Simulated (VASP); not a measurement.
# TbZn (Pm-3m) in VASP: single point with PBEsol

Aim: the single point of TbZn with PBEsol.

Program: VASP 6.6.1. These are calculated values, not measurements. Logs are shortened: lines on timing, memory, paths and dates and some standing lists are left out, and cuts for length are marked.

### Step 1. The cell of the first run

The structure is cubic, space group Pm-3m (No. 221). Conventional cell: a = 3.566 Å, b = 3.566 Å, c = 3.566 Å, α = 90.00°, β = 90.00°, γ = 90.00°. Within 4.1 Å of Tb (site symmetry m-3m) lie 8 Zn at 3.09 Å and 6 Tb at 3.57 Å. Zn (site symmetry m-3m) has 8 Tb at 3.09 Å and 6 Zn at 3.57 Å within 4.1 Å.

### Step 2. Single point, PBEsol

The input, INCAR:

```
  PREC = Accurate
  ENCUT = 600
  EDIFF = 1E-6
  ISMEAR = -1
  SIGMA = 0.1
  LREAL = F
  LASPH = T
  NELM = 200
  ALGO = Normal
  ISIF = 2
  LWAVE = F
  LCHARG = F
  GGA = PS
  NBANDS = 39
  GGA_COMPAT = F
  LMAXMIX = 6
```

The input, KPOINTS:

```
regular mesh
0
Gamma
  9 9 5
```

The input, POSCAR:

```
TbZn
1.0
    3.5660000000      0.0000000000      0.0000000000
    0.0000000000      3.5660000000      0.0000000000
    0.0000000000      0.0000000000      7.1320000000
Tb Zn
2 2
Direct
    0.0000000000      0.0000000000      0.0000000000
    0.0000000000      0.0000000000      0.5000000000
    0.5000000000      0.5000000000      0.2500000000
    0.5000000000      0.5000000000      0.7500000000
```

Potentials or basis: VASP PAW PBE potentials, release 64 (Tb, Zn).

Started as:

```console
$ cat potpaw_PBE.64/Tb/POTCAR potpaw_PBE.64/Zn/POTCAR > POTCAR
$ mpirun -np 1 vasp_std > vasp.out
```

OUTCAR:

```text
PREC = Accurate
   ENCUT = 600
   EDIFF = 1E-6
   ISMEAR = -1
   LREAL = F
   LASPH = T
   NELM = 200
   ISIF = 2
   GGA = PS

 ion  position               nearest neighbor table
   1  0.000  0.000  0.000-   3 3.09   4 3.09   3 3.09   4 3.09   3 3.09   4 3.09   3 3.09   4 3.09

   2  0.000  0.000  0.500-   3 3.09   4 3.09   3 3.09   4 3.09   3 3.09   4 3.09   3 3.09   4 3.09

   3  0.500  0.500  0.250-   1 3.09   2 3.09   1 3.09   2 3.09   1 3.09   2 3.09   1 3.09   2 3.09

   4  0.500  0.500  0.750-   1 3.09   2 3.09   1 3.09   2 3.09   1 3.09   2 3.09   1 3.09   2 3.09

  LATTYP: Found a simple tetragonal cell.
 ALAT       =     3.5660000000
 C/A-ratio  =     2.0000000000

  Lattice vectors:

 A1 = (   3.5660000000,   0.0000000000,   0.0000000000)
 A2 = (   0.0000000000,   3.5660000000,   0.0000000000)
 A3 = (   0.0000000000,   0.0000000000,   7.1320000000)

Analysis of symmetry for initial positions (statically):
=====================================================================
 Subroutine PRICEL returns following result:

  LATTYP: Found a simple cubic cell.
 ALAT       =     3.5660000000

  Lattice vectors:

 A1 = (   3.5660000000,   0.0000000000,   0.0000000000)
 A2 = (   0.0000000000,   3.5660000000,   0.0000000000)
 A3 = (   0.0000000000,   0.0000000000,   3.5660000000)

   2 primitive cells build up your supercell.

 Routine SETGRP: Setting up the symmetry group for a
 simple tetragonal supercell.

 Subroutine GETGRP returns: Found 16 space group operations
 (whereof 16 operations were pure point group operations)
 out of a pool of 16 trial point group operations.

The static configuration has the point symmetry D_4h.

Analysis of symmetry for dynamics (positions and initial velocities):
=====================================================================
 Subroutine PRICEL returns following result:

  LATTYP: Found a simple cubic cell.
 ALAT       =     3.5660000000

  Lattice vectors:

 A1 = (   3.5660000000,   0.0000000000,   0.0000000000)
 A2 = (   0.0000000000,   3.5660000000,   0.0000000000)
 A3 = (   0.0000000000,   0.0000000000,   3.5660000000)

   2 primitive cells build up your supercell.

 Routine SETGRP: Setting up the symmetry group for a
 simple tetragonal supercell.

 Subroutine GETGRP returns: Found 16 space group operations
 (whereof 16 operations were pure point group operations)
 out of a pool of 16 trial point group operations.

The dynamic configuration has the point symmetry D_4h.

 Subroutine INISYM returns: Found 16 space group operations
 (whereof 16 operations are pure point group operations),
 and found     2 'primitive' translations

----------------------------------------------------------------------------------------

                                     Primitive cell

  volume of cell :      45.3465

  direct lattice vectors                    reciprocal lattice vectors
     3.566000000  0.000000000  0.000000000     0.280426248  0.000000000  0.000000000
     0.000000000  3.566000000  0.000000000     0.000000000  0.280426248  0.000000000
     0.000000000  0.000000000  3.566000000     0.000000000  0.000000000  0.280426248

  length of vectors
     3.566000000  3.566000000  3.566000000     0.280426248  0.280426248  0.280426248

  position of ions in fractional coordinates (direct lattice)
     0.000000000  0.000000000  0.000000000
     0.500000000  0.500000000  0.500000000

  ion indices of the primitive-cell ions
   primitive index   ion index
                 1           1
                 2           3

----------------------------------------------------------------------------------------

 KPOINTS: regular mesh

Automatic generation of k-mesh.
 Grid dimensions read from file:
 generate k-points for:    9    9    5

 Generating k-lattice:

  Cartesian coordinates                     Fractional coordinates (reciprocal lattice)
     0.031158472  0.000000000  0.000000000     0.111111111  0.000000000  0.000000000
     0.000000000  0.031158472  0.000000000     0.000000000  0.111111111  0.000000000
     0.000000000  0.000000000  0.028042625     0.000000000  0.000000000  0.200000000

  Length of vectors
     0.031158472  0.031158472  0.028042625

  Shift w.r.t. Gamma in fractional coordinates (k-lattice)
     0.000000000  0.000000000  0.000000000

 Subroutine IBZKPT returns following result:
 ===========================================

 Found     45 irreducible k-points:

 Following reciprocal coordinates:
            Coordinates               Weight
  0.000000  0.000000  0.000000      1.000000
  0.111111  0.000000  0.000000      4.000000
  0.222222  0.000000  0.000000      4.000000
  0.333333  0.000000  0.000000      4.000000
  0.444444  0.000000  0.000000      4.000000
  0.111111  0.111111  0.000000      4.000000
[... 16 lines left out ...]
  0.333333  0.111111  0.200000     16.000000
  0.444444  0.111111  0.200000     16.000000
 [... further k-points ...]
   k-points           NKPTS =     45   k-points in BZ     NKDIM =     45   number of bands    NBANDS=     39
   number of dos      NEDOS =    301   number of ions     NIONS =      4
   total plane-waves  NPLWV =  47040
   dimension x,y,z NGX =    28 NGY =   28 NGZ =   60
   dimension x,y,z NGXF=    56 NGYF=   56 NGZF=  120
   ions per type =               2   2
   NGX,Y,Z   is equivalent  to a cutoff of  13.05, 13.05, 13.99 a.u.
   NGXF,Y,Z  is equivalent  to a cutoff of  26.11, 26.11, 27.97 a.u.
 SYSTEM =  unknown system
   PREC   = accura    normal or accurate (medium, high low for compatibility)
   ISTART =      0    job   : 0-new  1-cont  2-samecut
   ICHARG =      2    charge: 1-file 2-atom 10-const
   ISPIN  =      1    spin polarized calculation?
   LNONCOLLINEAR =      F non collinear calculations
   LSORBIT =      F    spin-orbit coupling
   LASPH  =      T    aspherical Exc in radial PAW
   ENCUT  =  600.0 eV  44.10 Ry    6.64 a.u.   7.12  7.12 14.24*2*pi/ulx,y,z
   NELM   =    200;   NELMIN=  2; NELMDL= -5     # of ELM steps
   EDIFF  = 0.1E-05   stopping-criterion for ELM
   LREAL  =      F    real-space projection
   EDIFFG = 0.1E-04   stopping-criterion for IOM
   NSW    =      0    number of steps for IOM
   IBRION =     -1    ionic relax: 0-MD 1-quasi-New 2-CG
   NFREE  =      0    steps in history (QN), initial steepest desc. (CG)
   ISIF   =      2    stress and relaxation
   ISYM   =      2    0-nonsym 1-usesym 2-fastsym
   POTIM  = 0.5000    time-step for ionic-motion
   TEBEG  =    0.0;   TEEND  =   0.0 temperature during run
   PSTRESS=    0.0 pullay stress
   NELECT =      62.0000    total number of electrons
   NUPDOWN=      -1.0000    fix difference up-down
   EMIN   =  10.00;   EMAX   =-10.00  energy-range for DOS
   EFERMI =   0.00;   METHOD = LEGACY
   ISMEAR =    -1;   SIGMA  =   0.10  broadening in eV -4-tet -1-fermi 0-gaus
   EFERMI_NEDOS =   21; number of points for ismear=-14 and -15
   IALGO  =     38    algorithm
   IMIX   =      4    mixing-type and parameters
     AMIX     =   0.40;   BMIX     =  1.00
     AMIX_MAG =   1.60;   BMIX_MAG =  1.00
  volume/ion in A,a.u.               =      22.67       153.01
  Fermi-wavevector in a.u.,A,eV,Ry     =   1.442162  2.725291 28.297823  2.079831
  Thomas-Fermi vector in A             =   2.560713
   LORBIT       =      0    0 simple, 1 ext, 2 COOP (PROOUT), +10 PAW based schemes
   GGA     = PS    functional components
   LHFCALC =     F    Hartree Fock is set to
   AEXX    =    0.0000 exact exchange contribution
   IVDW    =     0    specifies the selected vdW correction
   LEPSILON=     F    determine dielectric tensor
   LRPA    =     F    only Hartree local field effects (RPA)
 non-spin polarized calculation
  energy-cutoff  :      600.00
  volume of cell :       90.69
 maximum number of plane-waves:      3043
   NGX = 15   NGY = 15   NGZ = 29

 number of electron      61.9999971 magnetization

 Free energy of the ion-electron system (eV)
  ---------------------------------------------------
  ext. energy  EPLUGINS =         0.00000000
  ---------------------------------------------------
  free energy    TOTEN  =       -14.64221607 eV

  energy without entropy =      -13.04226966  energy(sigma->0) =      -13.84224287

 E-fermi :   2.6774     XC(G=0): -10.8901

 val. band max:        2.6767296203   @ k =   0.4444   0.1111   0.0000
 cond. band min:       2.6782419553   @ k =   0.4444   0.3333   0.4000
 fundamental gap:      0.0015123350
 Fermi energy:         2.6773577974

 k-point     1 :       0.0000    0.0000    0.0000
  band No.  band energies     occupation
      1     -40.9092      2.00000
      2     -40.8834      2.00000
      3     -18.3861      2.00000
      4     -17.8832      2.00000
      5     -17.8829      2.00000
      6     -17.8829      2.00000
[... 31 lines left out ...]
     38       3.7695      0.00004
     39       4.7061      0.00000

 k-point     2 :       0.1111    0.0000    0.0000
  band No.  band energies     occupation
      1     -40.9062      2.00000
      2     -40.8806      2.00000
      3     -18.3761      2.00000
      4     -17.9450      2.00000
      5     -17.8951      2.00000
      6     -17.8781      2.00000
[... 31 lines left out ...]
     38       3.9471      0.00001
     39       4.4762      0.00000

 k-point     3 :       0.2222    0.0000    0.0000
  band No.  band energies     occupation
      1     -40.8986      2.00000
      2     -40.8732      2.00000
      3     -18.3507      2.00000
      4     -18.0980      2.00000
      5     -18.0348      2.00000
      6     -17.8651      2.00000
[... 31 lines left out ...]
     38       4.0019      0.00000
     39       4.3182      0.00000

 k-point     4 :       0.3333    0.0000    0.0000
  band No.  band energies     occupation
      1     -40.8899      2.00000
      2     -40.8649      2.00000
      3     -18.3216      2.00000
      4     -18.2655      2.00000
      5     -18.1885      2.00000
      6     -17.8502      2.00000
[... 31 lines left out ...]
     38       3.6122      0.00017
     39       4.4093      0.00000
[... 754 lines left out ...]
     38       3.5608      0.00029
     39       4.6823      0.00000

 k-point    23 :       0.3333    0.1111    0.2000
  band No.  band energies     occupation
      1     -40.8846      2.00000
      2     -40.8644      2.00000
      3     -18.2713      2.00000
      4     -18.2498      2.00000
      5     -18.1885      2.00000
      6     -17.9035      2.00000
[... 31 lines left out ...]
     38       3.6906      0.00008
     39       4.7000      0.00000

 k-point    24 :       0.4444    0.1111    0.2000
  band No.  band energies     occupation
      1     -40.8790      2.00000
      2     -40.8590      2.00000
      3     -18.3538      2.00000
      4     -18.2870      2.00000
      5     -18.2528      2.00000
      6     -17.8924      2.00000
[... 31 lines left out ...]
     38       3.9634      0.00001
     39       4.3273      0.00000

 [... further k-points ...]

------------------------ aborting loop because EDIFF is reached ----------------------------------------

  FORCE on cell =-STRESS in cart. coord.  units (eV):
  Direction    XX          YY          ZZ          XY          YZ          ZX
  --------------------------------------------------------------------------------------
  -------------------------------------------------------------------------------------
  Total       -1.1053849     -1.1053849     -1.1389010      0.0000000     -0.0000000      0.0000000
  in kB      -19.5276557    -19.5276557    -20.1197486      0.0000000     -0.0000000      0.0000000
  external PRESSURE =     -19.7250200 kB  Pullay stress =       0.0000000 kB

 VOLUME and BASIS-vectors are now :
 -----------------------------------------------------------------------------
  energy-cutoff  :      600.00
  volume of cell :       90.69
      direct lattice vectors                 reciprocal lattice vectors
     3.566000000  0.000000000  0.000000000     0.280426248  0.000000000  0.000000000
     0.000000000  3.566000000  0.000000000     0.000000000  0.280426248  0.000000000
     0.000000000  0.000000000  7.132000000     0.000000000  0.000000000  0.140213124

 POSITION                                       TOTAL-FORCE (eV/Angst)
 -----------------------------------------------------------------------------------
      0.00000      0.00000      0.00000         0.000000      0.000000      0.000000
      0.00000      0.00000      3.56600         0.000000      0.000000      0.000000
      1.78300      1.78300      1.78300        -0.000000     -0.000000      0.000000
      1.78300      1.78300      5.34900         0.000000      0.000000      0.000000
 -----------------------------------------------------------------------------------
    total drift:                               -0.000000      0.000000      0.000000

  FREE ENERGIE OF THE ION-ELECTRON SYSTEM (eV)
  ---------------------------------------------------
  free  energy   TOTEN  =       -14.6422160739 eV

  energy  without entropy=      -13.0422696577  energy(sigma->0) =      -13.84224287
```

Run time: 8.3 min. Hardware: 1 thread of Intel Xeon 8259CL, shared host; peak memory 0.34 GiB.

Results:

* Free energy: -14.6422 eV
* Pressure: -2.0 GPa
* Band gap on the k mesh: zero (bands 31 and 32 overlap by 0.04 eV)

Levels at points of the mesh, in eV from the Fermi level:
```csv
k point,band 29,band 30,band 31,band 32,band 33,band 34,band 35,band 36,band 37,band 38
"(0.00, 0.00, 0.00)",-0.09,-0.06,-0.06,-0.02,-0.01,0.04,0.04,0.52,0.52,1.09
```

Caveat: the PAW data sets were made with another functional, which shifts forces and pressure a little; spin-orbit coupling is left out, which moves the levels of the heavy elements; semilocal functionals describe open f shells poorly, which spoils levels, moments and volumes. Spin polarisation is off, so any magnetic state and its effect on volume and gap are missing.
